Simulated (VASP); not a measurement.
# LuSe (Fm-3m) in VASP: a series of runs

The runs below take LuSe through electric field gradients, with PBEsol.

All numbers are computed with VASP 6.6.1; they aren't measurements. Logs are shortened: lines on timing, memory, paths and dates and some standing lists are left out, and cuts for length are marked.

**1. The cell of the first run**

Symmetry: Fm-3m, No. 225, cubic system. The conventional cell has a = 5.613 Å, b = 5.613 Å, c = 5.613 Å, α = 90.00°, β = 90.00°, γ = 90.00°. Lu (site symmetry m-3m) has 6 Se at 2.81 Å within 3.7 Å. Within 3.7 Å of Se (site symmetry m-3m) lie 6 Lu at 2.81 Å.

**2. Electric field gradients, PBEsol (22.10 Å³/atom)**

Contents of INCAR:

```
PREC = Accurate ; ENCUT = 520
EDIFF = 1E-8 ; ISMEAR = -1
SIGMA = 0.02 ; LREAL = F
LASPH = T ; NELM = 80
ALGO = Normal ; ISIF = 2
LWAVE = F ; LCHARG = F
GGA = PS ; LEFG = T
NBANDS = 22
```

Contents of KPOINTS:

```
Automatic mesh
0
Gamma
  9 9 9
```

Contents of POSCAR:

```
LuSe
1.0
    0.0000000000      2.8064641143      2.8064641143
    2.8064641143      0.0000000000      2.8064641143
    2.8064641143      2.8064641143      0.0000000000
Lu Se
1 1
Direct
    0.0000000000      0.0000000000      0.0000000000
    0.5000000000      0.5000000000      0.5000000000
```

Potentials or basis: VASP PAW PBE potentials, release 64 (Lu, Se).

Command:

```sh
> cat potpaw_PBE.64/Lu/POTCAR potpaw_PBE.64/Se/POTCAR > POTCAR
> mpirun -np 1 vasp_std > vasp.out
```

OUTCAR:

```text
PREC = Accurate
   ENCUT = 520
   EDIFF = 1E-8
   ISMEAR = -1
   LREAL = F
   LASPH = T
   NELM = 80
   ISIF = 2
   GGA = PS

 ion  position               nearest neighbor table
   1  0.000  0.000  0.000-   2 2.81   2 2.81   2 2.81   2 2.81   2 2.81   2 2.81
   2  0.500  0.500  0.500-   1 2.81   1 2.81   1 2.81   1 2.81   1 2.81   1 2.81

  LATTYP: Found a face centered cubic cell.
 ALAT       =     5.6129282286

  Lattice vectors:

 A1 = (   0.0000000000,   2.8064641143,   2.8064641143)
 A2 = (   2.8064641143,   0.0000000000,   2.8064641143)
 A3 = (   2.8064641143,   2.8064641143,   0.0000000000)

Analysis of symmetry for initial positions (statically):
=====================================================================
 Subroutine PRICEL returns:
 Original cell was already a primitive cell.

 Routine SETGRP: Setting up the symmetry group for a
 face centered cubic supercell.

 Subroutine GETGRP returns: Found 48 space group operations
 (whereof 48 operations were pure point group operations)
 out of a pool of 48 trial point group operations.

The static configuration has the point symmetry O_h .

Analysis of symmetry for dynamics (positions and initial velocities):
=====================================================================
 Subroutine PRICEL returns:
 Original cell was already a primitive cell.

 Routine SETGRP: Setting up the symmetry group for a
 face centered cubic supercell.

 Subroutine GETGRP returns: Found 48 space group operations
 (whereof 48 operations were pure point group operations)
 out of a pool of 48 trial point group operations.

The dynamic configuration has the point symmetry O_h .

 Subroutine INISYM returns: Found 48 space group operations
 (whereof 48 operations are pure point group operations),
 and found     1 'primitive' translations

----------------------------------------------------------------------------------------

                                     Primitive cell

  volume of cell :      44.2088

  direct lattice vectors                    reciprocal lattice vectors
     0.000000000  2.806464114  2.806464114    -0.178160126  0.178160126  0.178160126
     2.806464114  0.000000000  2.806464114     0.178160126 -0.178160126  0.178160126
     2.806464114  2.806464114  0.000000000     0.178160126  0.178160126 -0.178160126

  length of vectors
     3.968939613  3.968939613  3.968939613     0.308582390  0.308582390  0.308582390

  position of ions in fractional coordinates (direct lattice)
     0.000000000  0.000000000  0.000000000
     0.500000000  0.500000000  0.500000000

  ion indices of the primitive-cell ions
   primitive index   ion index
                 1           1
                 2           2

----------------------------------------------------------------------------------------

 KPOINTS: Automatic mesh

Automatic generation of k-mesh.
 Grid dimensions read from file:
 generate k-points for:    9    9    9

 Generating k-lattice:

  Cartesian coordinates                     Fractional coordinates (reciprocal lattice)
    -0.019795570  0.019795570  0.019795570     0.111111111  0.000000000  0.000000000
     0.019795570 -0.019795570  0.019795570     0.000000000  0.111111111  0.000000000
     0.019795570  0.019795570 -0.019795570     0.000000000  0.000000000  0.111111111

  Length of vectors
     0.034286932  0.034286932  0.034286932

  Shift w.r.t. Gamma in fractional coordinates (k-lattice)
     0.000000000  0.000000000  0.000000000

 Subroutine IBZKPT returns following result:
 ===========================================

 Found     35 irreducible k-points:

 Following reciprocal coordinates:
            Coordinates               Weight
  0.000000  0.000000  0.000000      1.000000
  0.111111  0.000000  0.000000      8.000000
  0.222222  0.000000  0.000000      8.000000
  0.333333  0.000000  0.000000      8.000000
  0.444444  0.000000  0.000000      8.000000
  0.111111  0.111111  0.000000      6.000000
[... 16 lines left out ...]
 -0.333333  0.333333  0.000000     12.000000
  0.444444  0.444444  0.000000      6.000000
 [... further k-points ...]
   k-points           NKPTS =     35   k-points in BZ     NKDIM =     35   number of bands    NBANDS=     22
   number of dos      NEDOS =    301   number of ions     NIONS =      2
   total plane-waves  NPLWV =  27000
   dimension x,y,z NGX =    30 NGY =   30 NGZ =   30
   dimension x,y,z NGXF=    60 NGYF=   60 NGZF=   60
   ions per type =               1   1
   NGX,Y,Z   is equivalent  to a cutoff of  12.57, 12.57, 12.57 a.u.
   NGXF,Y,Z  is equivalent  to a cutoff of  25.13, 25.13, 25.13 a.u.
 SYSTEM =  unknown system
   PREC   = accura    normal or accurate (medium, high low for compatibility)
   ISTART =      0    job   : 0-new  1-cont  2-samecut
   ICHARG =      2    charge: 1-file 2-atom 10-const
   ISPIN  =      1    spin polarized calculation?
   LNONCOLLINEAR =      F non collinear calculations
   LSORBIT =      F    spin-orbit coupling
   LASPH  =      T    aspherical Exc in radial PAW
   ENCUT  =  520.0 eV  38.22 Ry    6.18 a.u.   7.38  7.38  7.38*2*pi/ulx,y,z
   NELM   =     80;   NELMIN=  2; NELMDL= -5     # of ELM steps
   EDIFF  = 0.1E-07   stopping-criterion for ELM
   LREAL  =      F    real-space projection
   EDIFFG = 0.1E-06   stopping-criterion for IOM
   NSW    =      0    number of steps for IOM
   IBRION =     -1    ionic relax: 0-MD 1-quasi-New 2-CG
   NFREE  =      0    steps in history (QN), initial steepest desc. (CG)
   ISIF   =      2    stress and relaxation
   ISYM   =      2    0-nonsym 1-usesym 2-fastsym
   POTIM  = 0.5000    time-step for ionic-motion
   TEBEG  =    0.0;   TEEND  =   0.0 temperature during run
   PSTRESS=    0.0 pullay stress
   NELECT =      31.0000    total number of electrons
   NUPDOWN=      -1.0000    fix difference up-down
   EMIN   =  10.00;   EMAX   =-10.00  energy-range for DOS
   EFERMI =   0.00;   METHOD = LEGACY
   ISMEAR =    -1;   SIGMA  =   0.02  broadening in eV -4-tet -1-fermi 0-gaus
   EFERMI_NEDOS =   21; number of points for ismear=-14 and -15
   IALGO  =     38    algorithm
   IMIX   =      4    mixing-type and parameters
     AMIX     =   0.40;   BMIX     =  1.00
     AMIX_MAG =   1.60;   BMIX_MAG =  1.00
  volume/ion in A,a.u.               =      22.10       149.17
  Fermi-wavevector in a.u.,A,eV,Ry     =   1.454429  2.748473 28.781277  2.115364
  Thomas-Fermi vector in A             =   2.571581
   LORBIT       =      0    0 simple, 1 ext, 2 COOP (PROOUT), +10 PAW based schemes
   GGA     = PS    functional components
   LHFCALC =     F    Hartree Fock is set to
   AEXX    =    0.0000 exact exchange contribution
   IVDW    =     0    specifies the selected vdW correction
   LEPSILON=     F    determine dielectric tensor
   LRPA    =     F    only Hartree local field effects (RPA)
 non-spin polarized calculation
  energy-cutoff  :      520.00
  volume of cell :       44.21
 maximum number of plane-waves:      1243
 NGX is ok and might be reduce to    30
   NGX = 15   NGY = 15   NGZ = 15

 number of electron      30.9999997 magnetization

 Free energy of the ion-electron system (eV)
  ---------------------------------------------------
  ext. energy  EPLUGINS =         0.00000000
  ---------------------------------------------------
  free energy    TOTEN  =       -12.02876552 eV

  energy without entropy =      -12.02613296  energy(sigma->0) =      -12.02744924

 E-fermi :   5.6328     XC(G=0): -11.1486

 val. band max:        5.6206907284   @ k =   0.2222   0.0000   0.0000
 cond. band min:       5.6417848380   @ k =   0.4444   0.2222   0.1111
 fundamental gap:      0.0210941096
 Fermi energy:         5.6327503903

 k-point     1 :       0.0000    0.0000    0.0000
  band No.  band energies     occupation
      1     -51.7787      2.00000
      2     -22.4407      2.00000
      3     -22.4407      2.00000
      4     -22.4407      2.00000
      5     -10.1707      2.00000
      6      -0.6452      2.00000
[... 14 lines left out ...]
     21       6.2788      0.00000
     22      12.0812      0.00000

 k-point     2 :       0.1111    0.0000    0.0000
  band No.  band energies     occupation
      1     -51.7782      2.00000
      2     -22.4620      2.00000
      3     -22.4423      2.00000
      4     -22.4423      2.00000
      5     -10.0466      2.00000
      6      -0.6685      2.00000
[... 542 lines left out ...]
 k-point    24 :       0.4444    0.4444    0.0000
  band No.  band energies     occupation
      1     -51.7729      2.00000
      2     -22.5759      2.00000
      3     -22.4950      2.00000
      4     -22.4949      2.00000
      5      -9.3001      2.00000
      6      -0.6208      2.00000
[... 14 lines left out ...]
     21       9.6234      0.00000
     22      13.6805      0.00000

 [... further k-points ...]

------------------------ aborting loop because EDIFF is reached ----------------------------------------

  FORCE on cell =-STRESS in cart. coord.  units (eV):
  Direction    XX          YY          ZZ          XY          YZ          ZX
  --------------------------------------------------------------------------------------
  -------------------------------------------------------------------------------------
  Total       -0.6766949     -0.6766949     -0.6766949     -0.0000000      0.0000000      0.0000000
  in kB      -24.5242107    -24.5242107    -24.5242107     -0.0000000      0.0000000      0.0000000
  external PRESSURE =     -24.5242107 kB  Pullay stress =       0.0000000 kB

 VOLUME and BASIS-vectors are now :
 -----------------------------------------------------------------------------
  energy-cutoff  :      520.00
  volume of cell :       44.21
      direct lattice vectors                 reciprocal lattice vectors
     0.000000000  2.806464114  2.806464114    -0.178160126  0.178160126  0.178160126
     2.806464114  0.000000000  2.806464114     0.178160126 -0.178160126  0.178160126
     2.806464114  2.806464114  0.000000000     0.178160126  0.178160126 -0.178160126

 POSITION                                       TOTAL-FORCE (eV/Angst)
 -----------------------------------------------------------------------------------
      0.00000      0.00000      0.00000         0.000000      0.000000      0.000000
      2.80646      2.80646      2.80646        -0.000000     -0.000000     -0.000000
 -----------------------------------------------------------------------------------
    total drift:                               -0.000000      0.000000      0.000000

  FREE ENERGIE OF THE ION-ELECTRON SYSTEM (eV)
  ---------------------------------------------------
  free  energy   TOTEN  =       -12.0287655212 eV

  energy  without entropy=      -12.0261329610  energy(sigma->0) =      -12.02744924

 Electric field gradients (V/A^2)
---------------------------------------------------------------------
 ion       V_xx      V_yy      V_zz      V_xy      V_xz      V_yz
---------------------------------------------------------------------
   1       0.000    -0.000    -0.000    -0.003    -0.003    -0.003
   2       0.000    -0.000    -0.000    -0.000    -0.000    -0.000
---------------------------------------------------------------------

 Electric field gradients after diagonalization (V/A^2)
 (convention: |V_zz| > |V_xx| > |V_yy|)
----------------------------------------------------------------------
 ion       V_xx      V_yy      V_zz     asymmetry (V_yy - V_xx)/ V_zz
----------------------------------------------------------------------
   1       0.003     0.003    -0.006       0.000
   2       0.000     0.000    -0.000       0.000
----------------------------------------------------------------------

           NMR quadrupolar parameters

 Cq : quadrupolar parameter    Cq=e*Q*V_zz/h
 eta: asymmetry parameters     (V_yy - V_xx)/ V_zz
 Q  : nuclear electric quadrupole moment in mb (millibarn)
----------------------------------------------------------------------
 ion       Cq(MHz)       eta       Q (mb)
----------------------------------------------------------------------
   1      -0.000       0.000       1.000
   2      -0.000       0.000       1.000
----------------------------------------------------------------------
```

It took 55 s on 1 thread of Intel Xeon 8481C, shared host; peak memory 0.2 GiB.

Results:

* Free energy: -12.0288 eV
* Pressure: -2.5 GPa
* Band gap on the k mesh: zero (an odd number of electrons rules out a gap without spin polarisation)
* Largest electric field gradient by atom: under 0.05 V/Å² on every atom

Caveat: the PAW data sets were made with another functional, which shifts forces and pressure a little; spin-orbit coupling is left out, which moves the levels of the heavy elements; an odd number of electrons without spin polarisation forces a metal; a magnetic or distorted state may lie lower.

(Part 1 of 3 ends here.)

The gap in the log of VASP goes by the Fermi energy; the results here count the filled bands.